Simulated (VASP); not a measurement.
Given:

ZnS has the cubic space group F-43m (No. 216), the zinc blende structure, Pearson symbol cF8. Conventional cell: a = b = c = 5.3706 Å, α = β = γ = 90.00°. Zn on 4a has 4 S at 2.326 Å (tetrahedral). S on 4d has 4 Zn at 2.326 Å (tetrahedral). (Neighbours: up to the widest gap in distance over summed covalent radii, below 1.35, at either atom; cation-cation and far metal-metal contacts left out.)
(The calculation used a cell of 2 atoms; values per cell refer to that cell.)

The numbers are results of SCAN meta-GGA, VASP's PBE PAW potentials (set 64) (plane waves; VASP), not measurements. Run with 520 eV cut-off, 9×9×9 Γ-centred mesh, Gaussian smearing of 0.050 eV, potentials Zn S.

Give the energy at these volumes per atom, relative to the lowest: 18.23, 18.81, 19.39, 19.97, 20.55 Å³.

20.2, 4.9, 0.0, 5.0, 16.1 meV/atom. A third-order Birch-Murnaghan fit gives B0 = 81.5 GPa. It misses the five points by 0.2 meV/atom (rms), and this scatter leaves its B0′ of 6.9 unreliable (too high).

Measured: bulk modulus 77.1 GPa (computed value off by +5.7 %), as given by Cormac Toher et al., Physical Review Materials (2017), arXiv:1611.05714; a 5.410 Å (computed value off by -0.7 %), as given by Martin Albrecht et al., Physical review. B, Condensed matter (1997), arXiv:cond-mat/9706128. The calculation is for a static lattice, while the measured bulk modulus, a hold thermal and zero-point effects, which are part of the difference.

The compound is ZnS in the zinc blende structure. It was relaxed first.
